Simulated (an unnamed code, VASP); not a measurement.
# SnS2 (Berndtite-2T): VASP beside the unnamed code

One calculation is typed for both programs; each brings its own data sets. How far apart do they land? The cell is taken from a series of runs on this material, whose earlier steps may have relaxed, scaled, displaced or heated it; both programs get it as it stands.

Method: plane waves, with VASP 6.6.1 beside it; PBE with D3(BJ), in the unnamed code.

### 1. Set-up

Symmetry: P-3m1, No. 164, trigonal system. The conventional cell has a = 3.686 Å, b = 3.686 Å, c = 6.101 Å, α = 90.00°, β = 90.00°, γ = 120.00°. Nearest to S lie 3 Sn at 2.59 Å. Nearest to Sn lie 6 S at 2.59 Å. Farther neighbours and most contacts between anions are not listed.

### 2. The unnamed code: zone-centre phonons, PBE with D3(BJ)

The unnamed code runs on its PAW soft_1 files.

Second derivatives magnify differences that forces hide, and they need a tight electronic threshold.

The input, input.yaml:

```yaml
crystal:
  lattice:
    - [3.6856510813, 0.0, 0.0]
    - [-1.8428255406, 3.1918674659, 0.0]
    - [0.0, 0.0, 6.1013631702]
  atoms:
    - { symbol: S, position: [0.3333333333, 0.6666666667, 0.242432927] }
    - { symbol: S, position: [0.6666666667, 0.3333333333, 0.757567073] }
    - { symbol: Sn, position: [0.0, 0.0, 0.0] }
kpoints:
  mp_grid: { grid: [12, 12, 8] }
hamiltonian:
  xc: pbe
  dispersion: d3bj
  pseudopotentials: { kind: paw, paw: { folder: soft_1 } }
scf:
  occupations: { method: fixed }
output:
  eigenvalues: true
phonons:
  method: dfpt
  dielectric: true
  rigid_motions: translations
```

Run with:

```console
$ dft run input.yaml --threads 4 --pin off --max-ram 10240MiB --backend cpu --events-out ev --progress --plain --runs-dir out
```

Numbers of over 12 decimals in the logs are rounded to 6 here.

What it wrote:

```text
Engine: dft, x86_64-unknown-linux-gnu
Pseudopotentials: kind: paw
Pseudopotential: S, paw, valence charge 6, recommended cutoff 420 eV (normal), soft_1/S.paw
Pseudopotential: Sn, paw, valence charge 14, recommended cutoff 420 eV (normal), soft_1/Sn.paw
Functional definition: PBE
  parameter kappa = 0.804
  parameter beta = 0.066725
  exchange = pbe_x(kappa = kappa, mu = beta*pi^2/3)
  correlation = pbe_c(beta = beta)
Crystal: 3 atoms, lattice volume = 71.777 Å³
Basis set: ecut = 420 eV, 1401 PW (Γ), exchange–correlation on 50×50×90 points (8 copies of the dense FFT grid, shifted against one another)
Bands: 17, of which v1, the nominal top of the filled ones, is band 13 counted from 1 (12 counted from 0)
Symmetry: 12 space group operations
k-points: 320 of 1152 (irreducible under 2 space group operations, time reversal used)
Non-local potential: S, projectors of the file, l = 0: 2, l = 1: 2, l = 2: 1
Non-local potential: Sn, projectors of the file, l = 0: 2, l = 1: 2, l = 2: 2, l = 3: 1
PAW form: soft (Blöchl's): semilocal exchange-correlation on the pseudo side does not see the compensation charge
PAW one-centre angular grid: S, 110 points (default); XC on 64 Gauss nodes
PAW one-centre angular grid: Sn, 590 points (default); XC on 64 Gauss nodes
Initial density: superposition of atomic densities (chi_scale 0.1, normalization cell, long waves kept (reshape's long-wave potential 0.10 eV rms))
Initial wavefunctions: pseudopotential atomic-orbital guess
Functional: x = pbe(κ = 0.804, μ = 0.219515), c = pbe(β = 0.066725)
SCF iter   1: F=—  HF=-7830.659512 eV  |F-HF|=—  |Δ(HF+E_count)|=         —  Δρ=3.11e-2  dr2=8.03e-1  ethr=3.10e-3  ⟨swp⟩=5.0  Hψ=26836  notcnv=0  defer=610
preconditioner: auto → Resta (q_TF=auto, 2.304 Å⁻¹)  ε∞=2.9  [insulator: Δε(μ)=1.629 eV  Ē_g=16.094 eV  n_scr=22 (ndim 8)  ℏωp=22.3 eV  f_vac=0.017  ε∞_Penn≈2.9]
SCF iter   2: F=—  HF=-7830.481018 eV  |F-HF|=—  |Δ(HF+E_count)|=   1.78e-1  Δρ=1.62e-2  dr2=1.80e-1  ethr=3.09e-3  ⟨swp⟩=2.0  Hψ=8476  notcnv=0  defer=565
SCF iter   3: F=—  HF=-7830.459993 eV  |F-HF|=—  |Δ(HF+E_count)|=   2.10e-2  Δρ=3.05e-3  dr2=5.52e-3  ethr=6.92e-4  ⟨swp⟩=2.0  Hψ=7725  notcnv=0  defer=628
SCF iter   4: F=—  HF=-7830.462190 eV  |F-HF|=—  |Δ(HF+E_count)|=   2.20e-3  Δρ=9.18e-4  dr2=1.28e-3  ethr=2.12e-5  ⟨swp⟩=3.8  Hψ=11774  notcnv=0  defer=635
SCF iter   5: F=—  HF=-7830.461845 eV  |F-HF|=—  |Δ(HF+E_count)|=   3.45e-4  Δρ=2.75e-4  dr2=9.82e-5  ethr=4.91e-6  ⟨swp⟩=3.0  Hψ=9869  notcnv=0  defer=635
SCF iter   6: F=—  HF=-7830.461914 eV  |F-HF|=—  |Δ(HF+E_count)|=   6.91e-5  Δρ=1.36e-4  dr2=2.85e-5  ethr=3.78e-7  ⟨swp⟩=2.7  Hψ=10584  notcnv=0  defer=635
SCF iter   7: F=—  HF=-7830.461909 eV  |F-HF|=—  |Δ(HF+E_count)|=   5.86e-6  Δρ=3.40e-5  dr2=1.16e-6  ethr=1.09e-7  ⟨swp⟩=2.0  Hψ=7089  notcnv=0  defer=147
SCF iter   8: F=—  HF=-7830.461908 eV  |F-HF|=—  |Δ(HF+E_count)|=   4.36e-7  Δρ=5.43e-6  dr2=2.70e-8  ethr=4.46e-9  ⟨swp⟩=3.0  Hψ=10976  notcnv=0  defer=12
SCF iter   9: F=—  HF=-7830.461908 eV  |F-HF|=—  |Δ(HF+E_count)|=   9.46e-8  Δρ=1.32e-6  dr2=1.99e-9  ethr=1.04e-10  ⟨swp⟩=2.0  Hψ=7874  notcnv=0  defer=12
SCF iter  10: F=-7830.461908 eV  HF=-7830.461908 eV  |F-HF|=8.73e-11  |Δ(HF+E_count)|=   7.04e-9  Δρ=2.69e-7  dr2=9.82e-11  ethr=1.00e-12  ⟨swp⟩=9.1  Hψ=45514  notcnv=0
SCF 1 converged in 10 iterations: F = -7830.461908 eV  dr2 = 9.82e-11
  greatest PAW one-centre occupation: 0.993 electrons in one spin orbital (limit 2), on the Sn atom at site 2 (counted from 0), in its partial waves of l = 2
DFPT response loops at Γ: preconditioner auto → Resta (q_TF=auto, 2.304 Å⁻¹)  ε∞=6.4 (no band partly filled); β = 1.00, the filter's whole step (`scf.mixing.beta` (0.50) is not read by the response loops at its default; to damp them type it under 1.00, their step now; it binds the ground state too); Broyden in place of MSR1
── the response to a field inside a basis, on 12×12×8 k-points: an SCF that follows is theirs, and a resumed run solves both again ──
Bands: 14, of which v1, the nominal top of the filled ones, is band 13 counted from 1 (12 counted from 0)
k-points: 312 of 1152 (irreducible under 4 space group operations)
Initial density: handed on by an earlier stage of this run
Initial wavefunctions: pseudopotential atomic-orbital guess (no wavefunctions were taken with the density)
Eigensolver: Dense (312 Hₖ)
SCF iter   1: F=—  HF=-7830.452551 eV  |F-HF|=—  |Δ(HF+E_count)|=         —  Δρ=1.02e-4  dr2=1.21e-6  ethr=1.00e-1
preconditioner: auto → Resta (q_TF=auto, 2.304 Å⁻¹)  ε∞=3.8  [insulator: Δε(μ)=1.472 eV  Ē_g=13.316 eV  n_scr=22 (ndim 8)  ℏωp=22.3 eV  f_vac=0.037  ε∞_Penn≈3.8]
SCF iter   2: F=—  HF=-7830.452554 eV  |F-HF|=—  |Δ(HF+E_count)|=   3.12e-6  Δρ=5.42e-5  dr2=3.84e-7  ethr=4.66e-9
SCF iter   3: F=-7830.452556 eV  HF=-7830.452556 eV  |F-HF|=7.16e-9  |Δ(HF+E_count)|=   1.26e-6  Δρ=6.06e-6  dr2=1.53e-8  ethr=1.48e-9
SCF 1 converged in 3 iterations: F = -7830.452556 eV  dr2 = 1.53e-8
DFPT response loops at Γ: mixed as the last ones told, above
SCF converged after 10 iterations
Free energy (F): -7830.461908 eV
Harris-Foulkes:  -7830.461908 eV  (|F-HF|=8.73e-11)
Internal energy: -7830.461908 eV  (E = F + TS)
E sigma→0 (E₀):  -7830.461908 eV
Fermi energy:    5.734583 eV
--- Per-component energies (eV) ---
  E_band       = -135.122526
  E_kinetic    = 378.412921
  E_local      = -1864.039861  (includes V_loc(G=0)·N_el)
  E_nonlocal   = 214.317625
  E_hartree    = 863.199791
  E_xc         = -302.108269
  E_vxc        = -243.783985  (∫ρ·V_xc dr)
  E_paw        = -5589.060450  (= ΣΔE_a)
  E_vpaw       = -346.429072  (= ΣTr[D̂ρ^β])
  E_aug_tail   = 0.000292  (compensation charges beyond the density's cutoff)
  E_ewald      = -1530.259774
  E_disp       = -0.924185  (pairwise vdW)
  E_smearing   = -0.000000  (= −TS)
  E_closure    = 0.000000  (closes the sum)
  Σ components = -7830.461908   (vs F -7830.461908, Δ=0.00e0)
--- Band table (eV; the first three rows and the last of 320) ---
  k-point 0: bands = [... 9 lower, 5.2010, 5.4977, 5.4977, 5.7055, 7.6244, 9.4530, 11.1650, 11.1650]
  k-point 1: bands = [... 9 lower, 5.1905, 5.4315, 5.5130, 5.5130, 7.8374, 9.4601, 11.1375, 11.1375]
  k-point 2: bands = [... 9 lower, 5.1684, 5.1684, 5.5467, 5.5467, 8.2272, 9.4755, 11.0729, 11.0729]
  k-point 319: bands = [... 9 lower, 2.4447, 3.2573, 5.1345, 5.4241, 8.5099, 11.0565, 11.7637, 12.5468]
--- Phonons (Γ-DFPT): 4 representative perturbations + reference, on 320 of 1152 k-points (Σ response iterations 13) ---
  k mesh reduced under 2 symmetry operations, with k and −k counted as one. Each operation leaves every solved perturbation unchanged. A smaller set is not considered because the run solves the response to a homogeneous field
  ASR residual: 8.817e-5 → 0.000e0 eV/Å²; symmetrization residual: 6.337e-6 eV/Å²
  pairwise dispersion correction: d3bj (s6 = 1.0, s8 = 0.7875, a1 = 0.4289, a2_bohr = 4.4407), with the weights of each atom's references fixed at the reference crystal's, and the forces and stress that the weights' published response gives there kept as a pressure on the atom's counted neighbours (hamiltonian.dispersion)
  ASR residual per site (eV/Å²): 3.38e-5 3.38e-5 8.82e-5
  Γ frequencies (cm⁻¹): 0.00 0.00 0.00 196.82 196.82 197.22 197.22 300.58 332.57
  ε∞ (high-frequency dielectric tensor):
        8.220514    -0.000000    -0.000000
       -0.000000     8.220514    -0.000000
       -0.000000    -0.000000     5.316976
  ε⁰ (static dielectric tensor: ions relaxed, cell fixed):
       18.474694    -0.000000     0.000000
       -0.000000    18.474694     0.000000
        0.000000     0.000000     5.713348
  ε⁰ − ε∞ (ionic part):
       10.254180    -0.000000     0.000000
       -0.000000    10.254180     0.000000
        0.000000     0.000000     0.396372
  softest optical mode at Γ: 196.82 cm⁻¹; the repairs (sum rule, projections) moved no ω² at Γ by more than (0.88 cm⁻¹)²
  Born effective charges Z* (e; rows j = field, columns β = displacement):
    site 0:
        -2.46079   -0.00000   -0.00000
         0.00000   -2.46079    0.00000
        -0.00000    0.00000   -0.81583
    site 1:
        -2.46079    0.00000   -0.00000
         0.00000   -2.46079    0.00000
        -0.00000    0.00000   -0.81583
    site 2:
         4.92157   -0.00000    0.00000
        -0.00000    4.92157   -0.00000
         0.00000   -0.00000    1.63166
  Z* charge neutrality: 1.037e-3 e pre-enforcement
  solved inside a basis spanned on kpoints, on 12×12×8 k-points, its susceptibility summed on 16×16×8: ε∞ is read to err by 3.3e-2, Z* by 2.4e-2 e (field_mesh: kpoints solves on kpoints); Z* is corrected for what the basis lacks
  optical modes at Γ without the LO–TO term, one row a degenerate level:
      ω (cm⁻¹)  modes    IR ((D/Å)²/amu)
        196.82      2             0.0000
        197.22      2            26.8452
        300.58      1             0.0000
        332.57      1             1.4753
  optical modes at Γ + LO–TO along q̂ = [1.0000, 0.0000, 0.0000]:
      ω (cm⁻¹)  modes    IR ((D/Å)²/amu)
        196.82      2             0.0000
        197.22      1            13.4226
[...]
optical modes at Γ + LO–TO along q̂ = [0.0000, 1.0000, 0.0000]:
      ω (cm⁻¹)  modes    IR ((D/Å)²/amu)
[...]
197.22      1            13.4226
        295.66      1            13.4226
        300.58      1             0.0000
        332.57      1             1.4753
  optical modes at Γ + LO–TO along q̂ = [0.0000, 0.0000, 1.0000]:
      ω (cm⁻¹)  modes    IR ((D/Å)²/amu)
        196.82      2             0.0000
        197.22      2            26.8452
        300.58      1             0.0000
        344.74      1             1.4753
```

Run time: 4.8 min. Hardware: 4 threads of Intel Xeon at 2.50GHz (Skylake/Cascade Lake), shared host; peak memory 1.7 GiB.

[end of part 1 of 2]

[Lines on the potential files, build, host, timing and source positions are cut from VASP's logs without a mark.]

[Logs are printed without paths, hosts, clocks, repeated set-up lines and the standing remarks that a program may print on its own settings, such as how far it seeks lower states.]

[Hosts, paths, dates, database ids (printed as entryN), source tags and the programs' standing remarks are cut or masked in the printed files.]

[VASP runs that did not converge can be left out without a line of their own.]
